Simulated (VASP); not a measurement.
# P2W: accuracy against cost in the PAW data sets and precision settings

How sensitive are energy, pressure and forces of P2W to the PAW data sets and precision settings? The series runs use LDA. The PAW data sets tried: minimal 64: P W; recommended 54: P W; materialsproject 64: P W_sv; gw 64: P_GW W_sv_GW; hard 64: P_h W. The precision settings tried: PREC = Low; PREC = Medium; PREC = Normal; PREC = Single; PREC = Accurate; LREAL = Auto; ADDGRID = .TRUE.; LASPH = .FALSE.. The start is a cell from a database of measured crystal structures.

Program: VASP 6.6.1. Level of theory: LDA; plane waves and PAW (P, W), in the first sound run; inputs show where later runs differ. Results are calculated unless marked as measured.

### 1. The structure

Symmetry: C2/m, No. 12, monoclinic system. Conventional cell: a = 8.500 Å, b = 3.168 Å, c = 7.466 Å, α = 90.00°, β = 119.37°, γ = 90.00°. P has 1 P at 2.19 Å and 3 W at 2.46 to 2.48 Å nearest. P has 5 W at 2.49 to 2.64 Å nearest. Nearest to W lie 8 P at 2.46 to 2.64 Å. Farther neighbours are not listed.

### 2. PAW data sets: minimal 64: P W

Data sets differ in which electrons are valence and how hard the partial waves are. LDA, the lowest rung, knows the local density alone.

The input, INCAR:

```
SYSTEM = P2W
PREC = Accurate
ENCUT = 400
EDIFF = 1E-06
NELM = 100
ISMEAR = -1
SIGMA = 0.05
LREAL = .FALSE.
ALGO = Normal
GGA = CA
NBANDS = 22
LASPH = .TRUE.
LORBIT = 11
LWAVE = .FALSE.
LCHARG = .FALSE.
KPAR = 4
ISIF = 2
```

The input, POSCAR:

```
P2W
1.0
    0.0000000000     -3.1680000000      0.0000000000
   -4.2500000000      1.5840000000      0.0000000000
   -0.5886594961      1.5840000000     -6.5065921737
P W
4 2
Direct
    0.8620000000      0.7481000000      0.9759000000
    0.1380000000      0.2519000000      0.0241000000
    0.4012000000      0.1992000000      0.6032000000
    0.5988000000      0.8008000000      0.3968000000
    0.1582000000      0.6099000000      0.7065000000
    0.8418000000      0.3901000000      0.2935000000
```

The input, KPOINTS:

```
Automatic mesh
0
Gamma
8 8 8
0 0 0
```

The projector-augmented-wave data sets are P and W (PBE family, release 64).

Started as:

```bash
> mpirun -np 4 vasp_std
```

The log of the run:

```text
[banner, memory and clock lines left out]
running    4 mpi-ranks, on    1 nodes
 distrk:  each k-point on    1 cores,    4 groups
 distr:  one band on    1 cores,    1 groups

 POSCAR found type information on POSCAR P W
 POSCAR found :  2 types and       6 ions
|                                                                             |
|               ----> ADVICE to this user running VASP <----                  |
|                                                                             |
|     You enforced a specific xc type in the INCAR file but a different       |
|     [... a line on the potential file left out ...]
|     I HOPE YOU KNOW WHAT YOU ARE DOING!                                     |
|                                                                             |

 LDA part: xc-table for (Slater(with rela. corr.)+CA(PZ))
 , standard interpolation
 POSCAR, INCAR and KPOINTS ok, starting setup
 FFT: planning ... GRIDC
 FFT: planning ... GRID_SOFT
 FFT: planning ... GRID
 WAVECAR not read
 entering main loop
       N       E                     dE             d eps       ncg     rms          rms(c)
DAV:   1     0.857077744349E+02    0.85708E+02   -0.11899E+04  6600   0.104E+03
DAV:   2    -0.491287536542E+02   -0.13484E+03   -0.12684E+03  8692   0.232E+02
DAV:   3    -0.571773245101E+02   -0.80486E+01   -0.77635E+01  9194   0.514E+01
DAV:   4    -0.573525087848E+02   -0.17518E+00   -0.17349E+00  9024   0.781E+00
DAV:   5    -0.573562430310E+02   -0.37342E-02   -0.37291E-02  9078   0.103E+00    0.398E+01
DAV:   6    -0.558657320829E+02    0.14905E+01   -0.71050E+00 10380   0.130E+01    0.166E+01
DAV:   7    -0.556142734612E+02    0.25146E+00   -0.20748E+00  9156   0.813E+00    0.100E+01
DAV:   8    -0.554722636032E+02    0.14201E+00   -0.42104E-01  9404   0.423E+00    0.426E-01
DAV:   9    -0.554723837310E+02   -0.12013E-03   -0.33369E-02  8698   0.106E+00    0.358E-01
DAV:  10    -0.554720806290E+02    0.30310E-03   -0.19301E-03  8350   0.273E-01    0.196E-01
DAV:  11    -0.554719989264E+02    0.81703E-04   -0.32295E-04  8594   0.100E-01    0.740E-02
DAV:  12    -0.554720004399E+02   -0.15134E-05   -0.70093E-05  9070   0.454E-02    0.147E-02
DAV:  13    -0.554719995545E+02    0.88532E-06   -0.49564E-06  8426   0.134E-02
   1 F= -.55472000E+02 E0= -.55465210E+02  d E =-.135797E-01
```

It took 43 s on 4 MPI ranks of AMD EPYC 7R43, shared host; peak memory 0.96 GiB.

Lines that name or quote the potential files are left out of all logs, and their timing lines are given in words.

From OUTCAR (step 2):

```text
ion  position               nearest neighbor table
   1  0.862  0.748  0.976-   2 2.19   6 2.46   5 2.48   5 2.48   2 2.63   2 2.63
   2  0.138  0.252  0.024-   1 2.19   5 2.46   6 2.48   6 2.48   1 2.63   1 2.63
   3  0.401  0.199  0.603-   5 2.49   5 2.49   5 2.53   6 2.64   6 2.64   4 2.76   4 2.76   4 2.78

  LATTYP: Found a base centered monoclinic cell.
 ALAT       =     8.5000000000
 B/A-ratio  =     0.3727058824
 C/A-ratio  =     0.8783529412
 COS(beta)  =    -0.4904018891

 Subroutine GETGRP returns: Found  4 space group operations
 (whereof  4 operations were pure point group operations)

The static configuration has the point symmetry C_2h.

 Found    150 irreducible k-points:

   k-points           NKPTS =    150   k-points in BZ     NKDIM =    150   number of bands    NBANDS=     22

   dimension x,y,z NGX =    24 NGY =   30 NGZ =   48
   dimension x,y,z NGXF=    48 NGYF=   60 NGZF=   96

   ENCUT  =  400.0 eV  29.40 Ry    5.42 a.u.   5.17  7.40 10.96*2*pi/ulx,y,z

   NELECT =      32.0000    total number of electrons

 k-points in reciprocal lattice and weights: Automatic mesh
   0.00000000  0.00000000  0.00000000       0.002
   0.12500000  0.00000000 -0.00000000       0.008
   0.25000000  0.00000000 -0.00000000       0.008
   0.37500000 -0.00000000  0.00000000       0.008
   0.50000000  0.00000000 -0.00000000       0.004
   0.00000000  0.12500000  0.00000000       0.004
   0.12500000  0.12500000 -0.00000000       0.008
   0.25000000  0.12500000 -0.00000000       0.008
   0.37500000  0.12500000 -0.00000000       0.008
[...]
0.00000000  0.37500000  0.50000000       0.004
   0.00000000  0.50000000  0.50000000       0.002

 average (electrostatic) potential at core
       1 -79.9002       2 -79.9002       3 -79.7994       4 -79.7994       5 -36.0540
       6 -36.0540

 E-fermi :   9.2634

 k-point     1 :       0.0000    0.0000    0.0000
  band No.  band energies     occupation
    ...
     12       6.2545      2.00000
     13       6.9332      2.00000
     14       7.0955      2.00000
     15       7.5283      2.00000
     16       8.9240      1.99775
     17       9.7006      0.00032
     18      10.2943      0.00000
     19      11.0563      0.00000
     20      12.2254      0.00000
     21      12.8697      0.00000
    ...

 k-point     2 :       0.1250    0.0000   -0.0000
  band No.  band energies     occupation
    ...
     12       6.1729      2.00000
     13       6.2215      2.00000
     14       6.9702      2.00000
     15       7.4606      2.00000
     16       9.0869      1.94300
     17       9.7003      0.00032
     18      10.3123      0.00000
     19      11.1710      0.00000
     20      12.2429      0.00000
     21      12.6262      0.00000
    ...

 k-point     3 :       0.2500    0.0000   -0.0000
  band No.  band energies     occupation
    ...
     12       5.8203      2.00000
     13       6.0962      2.00000
     14       6.6361      2.00000
     15       7.1218      2.00000
     16       9.1428      1.83544
     17       9.3186      0.49748
     18      10.6915      0.00000
     19      11.4228      0.00000
     20      11.7404      0.00000
     21      12.5086      0.00000
    ...

  Total       -2.4169654     -2.2054150     -2.2491481      0.0000000      0.0000000      0.0223598
  in kB      -44.2031617    -40.3341786    -41.1340010      0.0000000      0.0000000      0.4089321
  external PRESSURE =     -41.8904471 kB  Pullay stress =       0.0000000 kB

  energy-cutoff  :      400.00
  volume of cell :       87.60
      direct lattice vectors                 reciprocal lattice vectors
     0.000000000 -3.168000000  0.000000000    -0.117647059 -0.315656566 -0.066201466
    -4.250000000  1.584000000  0.000000000    -0.235294118  0.000000000  0.021287352
    -0.588659496  1.584000000 -6.506592174     0.000000000  0.000000000 -0.153690284

 POSITION                                       TOTAL-FORCE (eV/Angst)
 -----------------------------------------------------------------------------------
     -3.75390     -0.00000     -6.34978         0.089815     -0.000000      0.105692
     -1.08476      0.00000     -0.15681        -0.089815      0.000000     -0.105692
     -1.20168     -0.00000     -3.92478        -0.004217     -0.000000      0.139038
     -3.63698      0.00000     -2.58182         0.004217     -0.000000     -0.139038
     -3.00796      1.58400     -4.59691         0.011013     -0.000000      0.031856
     -1.83070     -1.58400     -1.90968        -0.011013      0.000000     -0.031856
 -----------------------------------------------------------------------------------
    total drift:                               -0.000000      0.000000      0.000000

  FREE ENERGIE OF THE ION-ELECTRON SYSTEM (eV)
  ---------------------------------------------------
  free  energy   TOTEN  =       -55.4719995545 eV

  energy  without entropy=      -55.4584198248  energy(sigma->0) =      -55.46520969

 total charge
# of ion       s       p       d       tot
------------------------------------------
    1        1.028   1.440   0.000   2.469
    2        1.028   1.440   0.000   2.469
    3        1.032   1.406   0.000   2.438
    4        1.032   1.406   0.000   2.438
    5        0.563   0.689   4.514   5.767
    6        0.563   0.689   4.514   5.767
--------------------------------------------------
tot          5.247   7.071   9.028  21.347

[... 3 further parts left out ...]
```

The PAW data sets were made with PBE, though LDA sets exist; this is a small mismatch. The data set W keeps the semicore shell frozen, which is cheaper and a little less accurate.

Numbers from this step:

- SCF cycles: 13
- electrons: 32
- bands: 22
- irreducible k-points: 150
- symmetry operations: 4
- free energy (TOTEN): -55.4720 eV
- energy at zero smearing: -55.4652 eV
- Fermi energy: 9.263 eV
- pressure: -4.189 GPa
- metallic: yes

The series starts at -9.2442 eV an atom and -4.19 GPa, after 13 cycles in 43 s.

### 3. PAW data sets: recommended 54: P W

INCAR is that of step 2.

POSCAR is that of step 2.

KPOINTS is that of step 2.

Potentials, in the order of the species: P and W (PBE family, release 54).

Started as:

```bash
> mpirun -np 4 vasp_std
```

The log of the run:

```text
[banner, memory and clock lines left out]
running    4 mpi-ranks, on    1 nodes
[...]
[... a notice as in an earlier step ...]

 LDA part: xc-table for (Slater(with rela. corr.)+CA(PZ))
 , standard interpolation
 POSCAR, INCAR and KPOINTS ok, starting setup
[...]
entering main loop
       N       E                     dE             d eps       ncg     rms          rms(c)
[... 13 cycles as in an earlier step ...]
   1 F= -.55472000E+02 E0= -.55465210E+02  d E =-.135797E-01
```

Elapsed: 45 s, on 4 MPI ranks; peak memory 1 GiB; 2.8 min of CPU time.

Parts of OUTCAR (step 3):

```text
[... 6 parts as in an earlier step ...]

[... 1 further part left out ...]
[key lines of the parts left out:]
E-fermi :   9.2634
```

With 32 valence electrons the pressure is -4.19 GPa, +0.00 GPa from the first of the series, after 13 cycles in 45 s.

### 4. PAW data sets: materialsproject 64: P W sv

This step: LDA; plane waves and PAW (P, W_sv) (VASP 6.6.1).

Edit INCAR of step 3 so:

```diff
@@ -10,3 +10,3 @@
 GGA = CA
-NBANDS = 22
+NBANDS = 30
 LASPH = .TRUE.
```

POSCAR is that of step 3.

KPOINTS is that of step 3.

PAW data sets: P and W_sv (PBE family, release 64).

Started as:

```bash
> mpirun -np 4 vasp_std
```

The log of the run:

```text
[... set-up lines as in an earlier step ...]
 entering main loop
       N       E                     dE             d eps       ncg     rms          rms(c)
DAV:   1     0.389063804174E+03    0.38906E+03   -0.22565E+04  9896   0.135E+03
DAV:   2    -0.347908504470E+02   -0.42385E+03   -0.40890E+03 10358   0.399E+02
DAV:   3    -0.567068916020E+02   -0.21916E+02   -0.21094E+02 11526   0.838E+01
DAV:   4    -0.571778616354E+02   -0.47097E+00   -0.46477E+00 11144   0.120E+01
[...]
DAV:  11    -0.552832410323E+02    0.61254E-04   -0.24985E-04 11042   0.972E-02    0.557E-02
DAV:  12    -0.552832394470E+02    0.15853E-05   -0.27235E-05 11058   0.354E-02    0.187E-02
DAV:  13    -0.552832395328E+02   -0.85783E-07   -0.43962E-06  9522   0.134E-02
   1 F= -.55283240E+02 E0= -.55276244E+02  d E =-.139913E-01
```

The job ended after 71 s (4 MPI ranks; peak memory 1.1 GiB).

Parts of OUTCAR (step 4):

```text
  Total       -2.3384043     -2.0327564     -2.1621441      0.0000000      0.0000000      0.0333260
  in kB      -42.7663809    -37.1764761    -39.5428102      0.0000000      0.0000000      0.6094889
  external PRESSURE =     -39.8285557 kB  Pullay stress =       0.0000000 kB

 POSITION                                       TOTAL-FORCE (eV/Angst)
 -----------------------------------------------------------------------------------
     -3.75390     -0.00000     -6.34978         0.092283      0.000000      0.107803
     -1.08476      0.00000     -0.15681        -0.092283      0.000000     -0.107803
     -1.20168     -0.00000     -3.92478        -0.011020     -0.000000      0.128701
     -3.63698      0.00000     -2.58182         0.011020      0.000000     -0.128701
     -3.00796      1.58400     -4.59691         0.017138     -0.000000      0.017660
     -1.83070     -1.58400     -1.90968        -0.017138      0.000000     -0.017660
 -----------------------------------------------------------------------------------
    total drift:                               -0.000000      0.000000     -0.000000

  FREE ENERGIE OF THE ION-ELECTRON SYSTEM (eV)
  ---------------------------------------------------
  free  energy   TOTEN  =       -55.2832395328 eV

  energy  without entropy=      -55.2692482254  energy(sigma->0) =      -55.27624388

[... 1 part as in an earlier step ...]

[... 2 further parts left out ...]
[key lines of the parts left out:]
E-fermi :  10.5629
```

With 48 valence electrons the pressure is -3.98 GPa, +0.21 GPa from the first of the series, after 13 cycles in 71 s.

### 5. PAW data sets: GW 64: P GW W sv GW

This step: LDA; plane waves and PAW (P_GW, W_sv_GW) (VASP 6.6.1).

Edit INCAR of step 4 so:

```diff
@@ -2,3 +2,3 @@
 PREC = Accurate
-ENCUT = 400
+ENCUT = 420
 EDIFF = 1E-06
```

POSCAR is that of step 4.

KPOINTS is that of step 4.

The projector-augmented-wave data sets are P_GW and W_sv_GW (PBE family, release 64).

Started as:

```bash
> mpirun -np 4 vasp_std
```

The log of the run:

```text
[... set-up lines as in an earlier step ...]
 entering main loop
       N       E                     dE             d eps       ncg     rms          rms(c)
DAV:   1     0.433195912210E+03    0.43320E+03   -0.22996E+04  9208   0.130E+03
DAV:   2    -0.272998844630E+02   -0.46050E+03   -0.44848E+03 15122   0.505E+02
DAV:   3    -0.623788992610E+02   -0.35079E+02   -0.34549E+02 12592   0.117E+02
DAV:   4    -0.639986582413E+02   -0.16198E+01   -0.16092E+01 14080   0.278E+01
[...]
DAV:  12    -0.595238598689E+02    0.18984E-03   -0.65928E-04 11364   0.153E-01    0.642E-01
DAV:  13    -0.595238623565E+02   -0.24877E-05   -0.72351E-05 13880   0.595E-02    0.274E-01
DAV:  14    -0.595238620763E+02    0.28021E-06   -0.16674E-06  7634   0.101E-02
   1 F= -.59523862E+02 E0= -.59516976E+02  d E =-.137719E-01
```

Elapsed: 2 min, on 4 MPI ranks; peak memory 1.4 GiB.

OUTCAR, selected parts (step 5):

```text
  Total       -2.9394283     -2.5507209     -2.6590181      0.0000000      0.0000000      0.0250988
  in kB      -53.7583302    -46.6493762    -48.6299903      0.0000000      0.0000000      0.4590240
  external PRESSURE =     -49.6792322 kB  Pullay stress =       0.0000000 kB

 POSITION                                       TOTAL-FORCE (eV/Angst)
 -----------------------------------------------------------------------------------
     -3.75390     -0.00000     -6.34978         0.111650      0.000000      0.109723
     -1.08476      0.00000     -0.15681        -0.111650      0.000000     -0.109723
     -1.20168     -0.00000     -3.92478        -0.009516     -0.000000      0.149934
     -3.63698      0.00000     -2.58182         0.009516     -0.000000     -0.149934
     -3.00796      1.58400     -4.59691         0.011872     -0.000000      0.023274
     -1.83070     -1.58400     -1.90968        -0.011872     -0.000000     -0.023274
 -----------------------------------------------------------------------------------
    total drift:                               -0.000000      0.000000     -0.000000

  FREE ENERGIE OF THE ION-ELECTRON SYSTEM (eV)
  ---------------------------------------------------
  free  energy   TOTEN  =       -59.5238620763 eV

  energy  without entropy=      -59.5100901852  energy(sigma->0) =      -59.51697613

[... 1 part as in an earlier step ...]

[... 2 further parts left out ...]
[key lines of the parts left out:]
E-fermi :  10.6179
```

With 48 valence electrons the pressure is -4.97 GPa, -0.78 GPa from the first of the series, after 14 cycles in 2 min.

### 6. PAW data sets: hard 64: P h W

This step: LDA; plane waves and PAW (P_h, W) (VASP 6.6.1).

Edit INCAR of step 5 so:

```diff
@@ -2,3 +2,3 @@
 PREC = Accurate
-ENCUT = 420
+ENCUT = 510
 EDIFF = 1E-06
@@ -10,3 +10,3 @@
 GGA = CA
-NBANDS = 30
+NBANDS = 22
 LASPH = .TRUE.
```

POSCAR is that of step 5.

KPOINTS is that of step 5.

PAW data sets: P_h and W (PBE family, release 64).

Started as:

```bash
> mpirun -np 4 vasp_std
```

The log of the run:

```text
[... set-up lines as in an earlier step ...]
 entering main loop
       N       E                     dE             d eps       ncg     rms          rms(c)
DAV:   1     0.884348837246E+02    0.88435E+02   -0.13732E+04  6600   0.127E+03
DAV:   2    -0.490163956727E+02   -0.13745E+03   -0.12858E+03  8458   0.255E+02
DAV:   3    -0.571717032638E+02   -0.81553E+01   -0.77817E+01  9192   0.523E+01
DAV:   4    -0.573708379205E+02   -0.19913E+00   -0.19713E+00  8934   0.875E+00
[...]
DAV:  11    -0.555203297820E+02    0.33806E-04   -0.21513E-04  8648   0.961E-02    0.278E-02
DAV:  12    -0.555203284213E+02    0.13608E-05   -0.40032E-05  9158   0.386E-02    0.638E-03
DAV:  13    -0.555203281777E+02    0.24357E-06   -0.25029E-06  6838   0.114E-02
   1 F= -.55520328E+02 E0= -.55513572E+02  d E =-.135132E-01
```

It took 56 s on 4 MPI ranks; peak memory 1.3 GiB.

From OUTCAR (step 6):

```text
  Total       -2.5951671     -2.3726467     -2.3916760      0.0000000      0.0000000      0.0250519
  in kB      -47.4622397    -43.3926298    -43.7406503      0.0000000      0.0000000      0.4581664
  external PRESSURE =     -44.8651733 kB  Pullay stress =       0.0000000 kB

 POSITION                                       TOTAL-FORCE (eV/Angst)
 -----------------------------------------------------------------------------------
     -3.75390     -0.00000     -6.34978         0.104075     -0.000000      0.105812
     -1.08476      0.00000     -0.15681        -0.104075      0.000000     -0.105812
     -1.20168     -0.00000     -3.92478         0.000214     -0.000000      0.141544
     -3.63698      0.00000     -2.58182        -0.000214      0.000000     -0.141544
     -3.00796      1.58400     -4.59691         0.009118     -0.000000      0.027633
     -1.83070     -1.58400     -1.90968        -0.009118     -0.000000     -0.027633
 -----------------------------------------------------------------------------------
    total drift:                               -0.000000      0.000000      0.000000

  FREE ENERGIE OF THE ION-ELECTRON SYSTEM (eV)
  ---------------------------------------------------
  free  energy   TOTEN  =       -55.5203281777 eV

  energy  without entropy=      -55.5068149893  energy(sigma->0) =      -55.51357158

[... 1 part as in an earlier step ...]

[... 2 further parts left out ...]
[key lines of the parts left out:]
E-fermi :   9.7380
```

With 32 valence electrons the pressure is -4.49 GPa, -0.30 GPa from the first of the series, after 13 cycles in 56 s.

### 7. The PAW data sets series as a table

This step: convergence of LDA results with the datasets; plane waves and PAW (VASP 6.6.1).

Derived from the runs above.

Differences are taken from the run with minimal 64: P W. Results of the series, by row:

```
                            setting     status  pressure (GPa)  largest force difference (meV/Å)  SCF cycles  wall time (s)
            minimal 64: P W, 400 eV  converged          -4.189                                 0          13             43
        recommended 54: P W, 400 eV  converged          -4.189                                 0          13             45
materialsproject 64: P W_sv, 400 eV  converged          -3.983                              14.2          13             71
        gw 64: P_GW W_sv_GW, 420 eV  converged          -4.968                             21.84          14            123
             hard 64: P_h W, 510 eV  converged          -4.487                             14.26          13             56
```

(Part 1 of 3 ends here.)

[Lines on the potential files, build, host, timing and source positions are cut from VASP's logs without a mark.]

[Logs are printed without paths, hosts, clocks, repeated set-up lines and the standing remarks that a program may print on its own settings, such as how far it seeks lower states.]

[Hosts, paths, dates, database ids (printed as entryN), source tags and the programs' standing remarks are cut or masked in the printed files.]

[A measured line is paired with the nearest computed mode of its activity, which favours agreement.]

[In band tables of VASP the shares of atoms and orbitals are scaled to a sum of 1 inside the atoms' spheres.]
